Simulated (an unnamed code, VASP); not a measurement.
## Cross-check of Al2O3 (amorphous Al2O3) between VASP and the unnamed code

One calculation is typed for both programs; each brings its own data sets. How far apart do they land? Of the first pair: The structure shown is the start of the unnamed-code relaxation below; VASP solves that cell, so the two are compared at the walk's first step.

Method: plane waves, with VASP 6.6.1 beside it; PBE, in the unnamed code.

**1. Starting point**

The cell holds 155 atoms: 62 Al and 93 O. Cell: a = 12.124 Å, b = 12.278 Å, c = 12.367 Å, α = 91.3°, β = 91.3°, γ = 90.2°. As first built, before any earlier steps moved the atoms or strained the cell (in the runner's words): 155 atoms (62 Al, 93 O) placed at random at 2.7 g/cm^3, melted at 5000 K for 10 ps at fixed volume with the Morse and Coulomb pair potential with partial charges (Pedone, Malavasi, Menziani, Cormack and Segre, J. Phys. Chem. B 110, 11780 (2006)). Quenched from 5000 K to 300 K at 20 K/ps and fixed volume, held 5 ps, then minimised at fixed cell.

**2. The unnamed code: relaxation, PBE**

The unnamed code runs on its default PAW (the set named soft_2) files.

The two programs are compared at the cell with which this relaxation starts, whose forces are those of its first step.

The input, input.yaml:

```yaml
crystal:
  lattice:
    - [12.12269, -0.01875, -0.13979]
    - [-0.01875, 12.27677, -0.14527]
    - [-0.13979, -0.14527, 12.36557]
  atoms:
    - { symbol: Al, position: [0.31219, 0.67262, 0.01563] }
    - { symbol: Al, position: [0.85424, 0.93009, 0.46889] }
    - { symbol: Al, position: [0.19098, 0.59063, 0.81657] }
    - { symbol: Al, position: [0.43743, 0.88019, 0.53005] }
    - { symbol: Al, position: [0.02743, 0.75427, 0.68273] }
    - { symbol: Al, position: [0.57071, 0.34989, 0.94595] }
    - { symbol: Al, position: [0.94181, 0.8288, 0.89213] }
    - { symbol: Al, position: [0.05569, 0.58, 0.47609] }
    - { symbol: Al, position: [0.25308, 0.23875, 0.41326] }
    - { symbol: Al, position: [0.84355, 0.24914, 0.24354] }
    - { symbol: Al, position: [0.43104, 0.92697, 0.25976] }
    - { symbol: Al, position: [0.62644, 0.70625, 0.57848] }
    - { symbol: Al, position: [0.19175, 0.05426, 0.17567] }
    - { symbol: Al, position: [0.21004, 0.21809, 0.9792] }
    - { symbol: Al, position: [0.44414, 0.4339, 0.48967] }
    - { symbol: Al, position: [0.07852, 0.32243, 0.56899] }
    - { symbol: Al, position: [0.32288, 0.00853, 0.97021] }
    - { symbol: Al, position: [0.9391, 0.03054, 0.16834] }
    - { symbol: Al, position: [0.18844, 0.85425, 0.53108] }
    - { symbol: Al, position: [0.78454, 0.88238, 0.73968] }
    - { symbol: Al, position: [0.60994, 0.54747, 0.35009] }
    - { symbol: Al, position: [0.58331, 0.72548, 0.78488] }
    - { symbol: Al, position: [0.62113, 0.30635, 0.34025] }
    - { symbol: Al, position: [0.401, 0.65985, 0.24509] }
    - { symbol: Al, position: [0.75064, 0.92824, 0.02105] }
    - { symbol: Al, position: [0.27233, 0.0048, 0.39691] }
    - { symbol: Al, position: [0.04716, 0.17405, 0.76519] }
    - { symbol: Al, position: [0.46736, 0.19791, 0.47635] }
    - { symbol: Al, position: [0.07545, 0.41621, 0.27684] }
    - { symbol: Al, position: [0.2406, 0.1163, 0.6174] }
[... 119 atom lines left out ...]
    - { symbol: O, position: [0.82112, 0.41225, 0.51212] }
    - { symbol: O, position: [0.70661, 0.39491, 0.92643] }
    - { symbol: O, position: [0.59366, 0.34521, 0.21171] }
    - { symbol: O, position: [0.07808, 0.50657, 0.8571] }
    - { symbol: O, position: [0.74103, 0.60402, 0.59027] }
    - { symbol: O, position: [0.3343, 0.15227, 0.94298] }
kpoints:
  mp_grid: { grid: [1, 1, 1] }
hamiltonian:
  xc: pbe
scf:
  occupations: { method: fixed }
output:
  forces: true
  eigenvalues: true
  stress: true
relax:
  f_tol: 0.05
  max_steps: 70
```

Command:

```console
dft run input.yaml --threads 4 --pin off --max-ram 8192MiB --backend cpu --events-out ev --progress --plain --runs-dir out
```

Numbers of over 12 decimals in the logs are rounded to 6 here.

The log of the run:

```text
Warning: output.stress: scf.convergence.dr2_threshold = 1e-7 eV (the SCF's general default) is looser than the 1.08e-8 eV advised for a printed stress (1e-10 eV for each atom of the cell: 155, of which 108 are counted). What an SCF threshold leaves in a stress goes as its square root, and in the free energy as the threshold itself, and one threshold admits the most on a small cell: [figures from the program's tests c [...]
Engine: dft, aarch64-unknown-linux-gnu
Pseudopotentials: kind: paw
Pseudopotential: Al, paw, valence charge 3, recommended cutoff 420 eV (normal), Al.paw
Pseudopotential: O, paw, valence charge 6, recommended cutoff 420 eV (normal), O.paw
Functional definition: PBE
  parameter kappa = 0.804
  parameter beta = 0.066725
  exchange = pbe_x(kappa = kappa, mu = beta*pi^2/3)
  correlation = pbe_c(beta = beta)
Crystal: 155 atoms, lattice volume = 1839.836 Å³
Basis set: ecut = 420 eV, 36025 PW (Γ), exchange–correlation on 180×180×180 points (8 copies of the dense FFT grid, shifted against one another)
Bands: 527, of which v1, the nominal top of the filled ones, is band 372 counted from 1 (371 counted from 0)
Symmetry: 1 space group operations
Space group: P1 (ITA 1), of the structure as read, at distance tolerance 1.2e-4 Å
k-points: 1
Non-local potential: Al, projectors of the file, l = 0: 2, l = 1: 2, l = 2: 1
Non-local potential: O, projectors of the file, l = 0: 2, l = 1: 2, l = 2: 1
PAW form: soft (Blöchl's): semilocal exchange-correlation on the pseudo side does not see the compensation charge
PAW one-centre angular grid: Al, 110 points (default); XC on 64 Gauss nodes
PAW one-centre angular grid: O, 110 points (default); XC on 64 Gauss nodes
Initial density: superposition of atomic densities (neutral atoms: chi_scale 0, normalization atom), corrected by the library's trained network
Initial wavefunctions: pseudopotential atomic-orbital guess
Functional: x = pbe(κ = 0.804, μ = 0.219515), c = pbe(β = 0.066725)
SCF iter   1: F=—  HF=-86307.279732 eV  |F-HF|=—  |Δ(HF+E_count)|=         —  Δρ=2.43e-3  dr2=1.85e-1  ethr=1.77e-3  ⟨swp⟩=5.0  Hψ=1908  notcnv=0  defer=150
preconditioner: auto → Resta (q_TF=auto, 2.346 Å⁻¹)  ε∞=3.3  [insulator: Δε(μ)=3.448 eV  Ē_g=15.577 eV  n_scr=408 (ndim 8)  ℏωp=23.6 eV  f_vac=0.071  ε∞_Penn≈3.3]
SCF iter   2: F=—  HF=-86307.253020 eV  |F-HF|=—  |Δ(HF+E_count)|=   2.67e-2  Δρ=1.29e-3  dr2=4.39e-2  ethr=2.49e-5  ⟨swp⟩=2.0  Hψ=805  notcnv=0  defer=153
SCF iter   3: F=—  HF=-86307.257305 eV  |F-HF|=—  |Δ(HF+E_count)|=   4.29e-3  Δρ=5.60e-4  dr2=1.10e-2  ethr=5.89e-6  ⟨swp⟩=3.0  Hψ=663  notcnv=0  defer=153
SCF iter   4: F=—  HF=-86307.256449 eV  |F-HF|=—  |Δ(HF+E_count)|=   8.57e-4  Δρ=1.89e-4  dr2=7.39e-4  ethr=1.48e-6  ⟨swp⟩=3.0  Hψ=666  notcnv=0  defer=153
SCF iter   5: F=—  HF=-86307.256591 eV  |F-HF|=—  |Δ(HF+E_count)|=   1.42e-4  Δρ=1.34e-4  dr2=2.62e-4  ethr=9.93e-8  ⟨swp⟩=2.0  Hψ=681  notcnv=0  defer=153
SCF iter   6: F=-86307.256580 eV  HF=-86307.256572 eV  |F-HF|=8.21e-6  |Δ(HF+E_count)|=   1.92e-5  Δρ=2.78e-5  dr2=1.56e-5  ethr=8.40e-9  ⟨swp⟩=16.0  Hψ=3691  notcnv=0
SCF 1 converged in 6 iterations: F = -86307.256580 eV  dr2 = 1.56e-5
  greatest PAW one-centre occupation: 0.864 electrons in one spin orbital (limit 2), on the O atom at site 72 (counted from 0), in its partial waves of l = 0
relax step   1: F+E_penalty+E_count = -86307.25658000 eV  Δ(F+E_penalty+E_count) = +0.000e0 eV  max|allowed force component| = 3.652e-1 eV/Å  Δτ_max = 0.0000 Å  (6 SCF iters, dr2 threshold 6.25e-5 eV, accepted)
Initial density: handed on by an earlier stage of this run
Initial wavefunctions: those handed on with the density
iter 1 solved again at ethr=6.86e-6 eV; its pass at ethr=3.10e-3 eV (dr2=5.11e-2 eV) is discarded
SCF iter   1: F=—  HF=-86307.421642 eV  |F-HF|=—  |Δ(HF+E_count)|=         —  Δρ=1.80e-3  dr2=5.47e-2  ethr=6.86e-6  ⟨swp⟩=3.0  Hψ=1481  notcnv=0  defer=152
[...]
- { symbol: Al, position: [0.767581, 0.473544, 0.632904] }
    - { symbol: Al, position: [0.665547, 0.821320, 0.410555] }
    - { symbol: Al, position: [0.177883, 0.632219, 0.227903] }
    - { symbol: Al, position: [0.649033, 0.103541, 0.869414] }
    - { symbol: Al, position: [0.851607, 0.662913, 0.521132] }
    - { symbol: Al, position: [0.992713, 0.0054429, 0.630939] }
    - { symbol: Al, position: [0.607754, 0.771570, 0.165553] }
    - { symbol: Al, position: [0.832234, 0.380285, 0.013160] }
    - { symbol: Al, position: [0.063274, 0.034386, 0.962299] }
    - { symbol: Al, position: [0.540006, 0.330998, 0.688606] }
    - { symbol: Al, position: [0.404645, 0.567865, 0.650106] }
    - { symbol: Al, position: [0.069848, 0.864794, 0.296884] }
    - { symbol: Al, position: [0.232273, 0.321877, 0.179798] }
    - { symbol: Al, position: [0.494311, 0.839218, 0.985025] }
    - { symbol: O, position: [0.104030, 0.589361, 0.093813] }
    - { symbol: O, position: [0.108317, 0.549728, 0.326520] }
    - { symbol: O, position: [0.562911, 0.977456, 0.241603] }
    - { symbol: O, position: [0.447381, 0.964554, 0.642532] }
    - { symbol: O, position: [0.908457, 0.338141, 0.897527] }
    - { symbol: O, position: [0.727604, 0.208112, 0.801068] }
    - { symbol: O, position: [0.769444, 0.294443, 0.363251] }
    - { symbol: O, position: [0.574241, 0.835377, 0.518440] }
    - { symbol: O, position: [0.326050, 0.787411, 0.548905] }
    - { symbol: O, position: [0.377428, 0.562122, 0.501729] }
    - { symbol: O, position: [0.304351, 0.622143, 0.146047] }
    - { symbol: O, position: [0.925903, 0.099064, 0.740369] }
    - { symbol: O, position: [0.809380, 0.272515, 0.103567] }
    - { symbol: O, position: [0.653427, 0.637693, 0.115001] }
    - { symbol: O, position: [0.705563, 0.00993453, 0.764556] }
    - { symbol: O, position: [0.492243, 0.310451, 0.824901] }
    - { symbol: O, position: [0.260470, 0.564133, 0.938687] }
    - { symbol: O, position: [0.807636, 0.883835, 0.899956] }
    - { symbol: O, position: [0.110095, 0.089754, 0.672301] }
    - { symbol: O, position: [0.284255, 0.573436, 0.714432] }
    - { symbol: O, position: [0.405366, 0.920217, 0.395080] }
    - { symbol: O, position: [0.856883, 0.500060, 0.081692] }
    - { symbol: O, position: [0.065123, 0.977507, 0.209363] }
    - { symbol: O, position: [0.863708, 0.446652, 0.736409] }
[...]
- { symbol: O, position: [0.461031, 0.698126, 0.013712] }
    - { symbol: O, position: [0.292781, 0.676281, 0.331152] }
    - { symbol: O, position: [0.824122, 0.413235, 0.514961] }
    - { symbol: O, position: [0.708011, 0.397628, 0.928450] }
    - { symbol: O, position: [0.596602, 0.339179, 0.207044] }
    - { symbol: O, position: [0.078555, 0.506872, 0.860266] }
    - { symbol: O, position: [0.738278, 0.604482, 0.589659] }
    - { symbol: O, position: [0.335052, 0.151646, 0.949215] }
```

The job ended after 2.5 min (4 threads of Arm Neoverse V2, shared host; peak memory 2.7 GiB).

Reading the cycles: dr2 is the Hartree energy of the density residual (eV), the measure of convergence; HF is the Harris–Foulkes estimate of the energy, which meets the free energy F at convergence.

**3. VASP: single point, PBE, start cell, pair 1**

The same cell, functional and mesh now go to VASP, with its own data sets.

Lines of VASP's logs that name or quote its potential files are left out.

The input, INCAR:

```
SYSTEM = Al2O3
PREC = Accurate
ENCUT = 520
EDIFF = 1E-06
NELM = 120
ISMEAR = 0
SIGMA = 0.01
LREAL = Auto
ALGO = Normal
GGA = PE
NBANDS = 480
LORBIT = 11
LWAVE = .FALSE.
LCHARG = .FALSE.
ISIF = 2
LASPH = .TRUE.
GGA_COMPAT = .FALSE.
EFERMI = MIDGAP
```

The input, POSCAR:

```
Al2O3
1.0
   12.1226900000     -0.0187500000     -0.1397900000
   -0.0187500000     12.2767700000     -0.1452700000
   -0.1397900000     -0.1452700000     12.3655700000
Al O
62 93
Direct
    0.3121911343      0.6726218630      0.0156283112
    0.8542399240      0.9300926122      0.4688929627
    0.1909826201      0.5906280374      0.8165735987
    0.4374276466      0.8801910142      0.5300534758
    0.0274263337      0.7542695655      0.6827268510
    0.5707062335      0.3498899840      0.9459497251
    0.9418083234      0.8287976518      0.8921266727
    0.0556912520      0.5799983226      0.4760913922
    0.2530829211      0.2387500286      0.4132572682
    0.8435517024      0.2491368385      0.2435401038
    0.4310423658      0.9269716549      0.2597629211
    0.6264375553      0.7062510634      0.5784825769
    0.1917540219      0.0542581880      0.1756722401
    0.2100417793      0.2180937176      0.9791982266
    0.4441412106      0.4338976504      0.4896675860
    0.0785209444      0.3224325131      0.5689924697
    0.3228809175      0.0085279863      0.9702079552
    0.9390989002      0.0305424619      0.1683394731
    0.1884364888      0.8542461527      0.5310825037
    0.7845407539      0.8823789423      0.7396791366
    0.6099392591      0.5474725286      0.3500926155
    0.5833129135      0.7254804923      0.7848835002
    0.6211334377      0.3063488942      0.3402537487
    0.4010028888      0.6598497357      0.2450928315
    0.7506376015      0.9282435185      0.0210485700
    0.2723302050      0.0048030447      0.3969139132
    0.0471618858      0.1740476558      0.7651872629
    0.4673632849      0.1979073434      0.4763535133
    0.0754538576      0.4162113989      0.2768421290
    0.2405973654      0.1163010462      0.6174020412
[... 119 atom lines left out ...]
    0.8211229619      0.4122494697      0.5121213385
    0.7066097006      0.3949110021      0.9264308634
    0.5936609706      0.3452118524      0.2117117766
    0.0780777165      0.5065725408      0.8570979160
    0.7410268982      0.6040223030      0.5902707655
    0.3342965800      0.1522676051      0.9429772533
```

The input, KPOINTS:

```
Automatic mesh
0
Gamma
1 1 1
0 0 0
```

The projector-augmented-wave data sets are Al and O (PBE family, release 64).

Command:

```console
export OMP_NUM_THREADS=3
mpirun -np 1 vasp_gam
```

The log of the run:

```text
[banner, memory and clock lines left out]
running    1 mpi-ranks, on    1 nodes
[...]
Offloading initialized ...    1 GPUs detected
[...]
LDA part: xc-table for (Slater+PW92), standard interpolation
 POSCAR, INCAR and KPOINTS ok, starting setup
[...]
entering main loop
       N       E                     dE             d eps       ncg     rms          rms(c)
DAV:   1     0.648459998850E+04    0.64846E+04   -0.43168E+05   968   0.151E+03
DAV:   2    -0.715430182500E+03   -0.72000E+04   -0.69589E+04  1200   0.362E+02
DAV:   3    -0.130215607378E+04   -0.58673E+03   -0.58262E+03  1128   0.109E+02
DAV:   4    -0.131336277630E+04   -0.11207E+02   -0.11163E+02  1128   0.166E+01
[...]
DAV:  16    -0.113776679004E+04    0.14776E-04   -0.15361E-04  1136   0.373E-02    0.195E-02
DAV:  17    -0.113776678686E+04    0.31833E-05   -0.75590E-05  1136   0.178E-02    0.882E-03
DAV:  18    -0.113776678720E+04   -0.34304E-06   -0.94744E-06  1096   0.528E-03
   1 F= -.11377668E+04 E0= -.11377668E+04  d E =0.000000E+00
```

Parts of OUTCAR (step 3):

```text
  FREE ENERGIE OF THE ION-ELECTRON SYSTEM (eV)
  ---------------------------------------------------
  free  energy   TOTEN  =     -1137.7667872005 eV

  energy  without entropy=    -1137.7667872005  energy(sigma->0) =    -1137.76678720

[... 1 further part left out ...]
```

The run ends at a pressure of 5.12 GPa, with forces up to 0.43 eV/Å.

**4. Side by side**

Known differences besides the potentials themselves: fixed occupations in the unnamed code, narrow Gaussian smearing in VASP; the cutoff is 420 eV in the unnamed code and 520 eV in VASP (PREC = Accurate, projectors in real space). Total energies have different zeros and are not compared.

Forces on 10 of the 155 atoms, those with the largest forces and the largest differences (eV/Å; atoms numbered as in POSCAR):

```csv
atom,"unnamed code x, y, z","VASP x, y, z"
Al1,"0.124, -0.015, 0.016","0.155, -0.034, 0.045"
Al14,"-0.035, -0.160, 0.039","-0.034, -0.205, 0.038"
Al58,"0.005, -0.016, 0.162","0.010, 0.011, 0.199"
O66,"0.087, 0.278, -0.113","0.088, 0.295, -0.124"
O84,"0.295, 0.082, -0.082","0.312, 0.084, -0.081"
O110,"0.255, -0.200, -0.137","0.263, -0.206, -0.144"
O112,"-0.235, 0.062, -0.267","-0.246, 0.077, -0.295"
O125,"0.092, 0.120, 0.365","0.094, 0.124, 0.390"
O131,"-0.290, 0.222, -0.172","-0.306, 0.229, -0.187"
O152,"0.180, -0.107, -0.282","0.185, -0.108, -0.304"
```

The forces differ by 12 meV/Å r.m.s., which is 11.2 % of the r.m.s. force of 0.108 eV/Å (both taken over all components).

**5. The unnamed code: relaxation, PBE**

This run makes the geometry at which the two programs are then compared.

The structure compared here is the end of the unnamed-code relaxation.

This is the run of step 2 again, met here at its other cell.

**6. VASP: single point, PBE, relaxed atoms in a fixed cell, pair 2**

The same cell, functional and mesh now go to VASP, with its own data sets.

INCAR: that of step 3 with these lines changed.

```diff
@@ -2,3 +2,3 @@
 PREC = Accurate
-ENCUT = 520
+ENCUT = 600
 EDIFF = 1E-06
```

The input, POSCAR:

```
Al2O3
1.0
   12.1226900000     -0.0187500000     -0.1397900000
   -0.0187500000     12.2767700000     -0.1452700000
   -0.1397900000     -0.1452700000     12.3655700000
Al O
62 93
Direct
    0.3131300000      0.6719900000      0.0155000000
    0.8547300000      0.9299000000      0.4702800000
    0.1908200000      0.5905000000      0.8144100000
    0.4368500000      0.8837100000      0.5293500000
    0.0272600000      0.7529100000      0.6823800000
    0.5706500000      0.3516700000      0.9451000000
    0.9408000000      0.8277600000      0.8900500000
    0.0559600000      0.5813700000      0.4748300000
    0.2556600000      0.2379200000      0.4104600000
    0.8456900000      0.2512200000      0.2437900000
    0.4315000000      0.9265800000      0.2515700000
    0.6248300000      0.7081200000      0.5793000000
    0.1875800000      0.0563300000      0.1801800000
    0.2092000000      0.2176000000      0.9812000000
    0.4450400000      0.4335900000      0.4870100000
    0.0810800000      0.3231700000      0.5679900000
    0.3215500000      0.0073200000      0.9757200000
    0.9352800000      0.0316400000      0.1687300000
    0.1877900000      0.8541400000      0.5319000000
    0.7819700000      0.8831900000      0.7411900000
    0.6112700000      0.5484200000      0.3507800000
    0.5813400000      0.7245900000      0.7857200000
    0.6222000000      0.3047500000      0.3390400000
    0.4029400000      0.6581400000      0.2454200000
    0.7516500000      0.9290900000      0.0218100000
    0.2745200000      0.0023800000      0.3941300000
    0.0461800000      0.1762900000      0.7666100000
    0.4692500000      0.1948100000      0.4771000000
    0.0755300000      0.4177500000      0.2764700000
    0.2415500000      0.1161900000      0.6189400000
[... 119 atom lines left out ...]
    0.8241200000      0.4132400000      0.5149600000
    0.7080100000      0.3976300000      0.9284500000
    0.5966000000      0.3391800000      0.2070400000
    0.0785600000      0.5068700000      0.8602700000
    0.7382800000      0.6044800000      0.5896600000
    0.3350500000      0.1516500000      0.9492100000
```

KPOINTS is that of step 3.

The log of the run:

```text
[... set-up lines as in an earlier step ...]
 entering main loop
       N       E                     dE             d eps       ncg     rms          rms(c)
DAV:   1     0.687344980783E+04    0.68734E+04   -0.46711E+05   968   0.170E+03
DAV:   2    -0.663001268544E+03   -0.75365E+04   -0.72731E+04  1192   0.378E+02
DAV:   3    -0.129826182523E+04   -0.63526E+03   -0.63063E+03  1120   0.114E+02
DAV:   4    -0.131099322703E+04   -0.12731E+02   -0.12677E+02  1136   0.177E+01
[...]
DAV:  16    -0.113840048113E+04    0.13506E-04   -0.15220E-04  1128   0.363E-02    0.206E-02
DAV:  17    -0.113840047792E+04    0.32086E-05   -0.70890E-05  1136   0.169E-02    0.844E-03
DAV:  18    -0.113840047833E+04   -0.40220E-06   -0.96334E-06  1104   0.537E-03
   1 F= -.11384005E+04 E0= -.11384005E+04  d E =0.000000E+00
```

OUTCAR, selected parts (step 6):

```text
  FREE ENERGIE OF THE ION-ELECTRON SYSTEM (eV)
  ---------------------------------------------------
  free  energy   TOTEN  =     -1138.4004783250 eV

  energy  without entropy=    -1138.4004783250  energy(sigma->0) =    -1138.40047833

[... 1 part as in an earlier step ...]
```

The run ends at a pressure of 2.89 GPa, with forces up to 0.074 eV/Å.

**7. Side by side**

What differs besides the data sets and the points named for the pairs above, as far as they apply: the cutoff is 420 eV in the unnamed code and 600 eV in VASP (PREC = Accurate, projectors in real space). Total energies have different zeros and are not compared.

Compared:

```csv
quantity,unnamed code,VASP,difference
pressure (GPa),3.17,2.89,+0.27
gap on the k mesh (eV),3.207,3.191,+0.016
```

The largest component of a force difference here is 33 meV/Å. A gap on the mesh is an upper bound, since the band edges may lie between its points.

**8. What came out**

```yaml
r_m_s_force_difference_single_point_pbe_start_cell_pair_1: 12 meV/Å
difference_in_gap_on_the_k_mesh_single_point_pbe_relaxed_atoms_in_a_fixed_cell_pair_2: 0.016 eV
r_m_s_force_difference_single_point_pbe_relaxed_atoms_in_a_fixed_cell_pair_2: 11 meV/Å
```

The r.m.s. force difference is 12 meV/Å (single point, PBE, start cell, pair 1), at about the 12 meV/Å picked in this series as the mark of a large difference. What causes the difference of the single point, PBE, start cell, pair 1 pair stays open here. How closely two codes agree says nothing of how well the functional describes the real material.

[Lines on the potential files, build, host, timing and source positions are cut from VASP's logs without a mark.]

[Logs are printed without paths, hosts, clocks, repeated set-up lines and the standing remarks that a program may print on its own settings, such as how far it seeks lower states.]

[Hosts, paths, dates, database ids (printed as entryN), source tags and the programs' standing remarks are cut or masked in the printed files.]

[VASP runs that did not converge can be left out without a line of their own.]
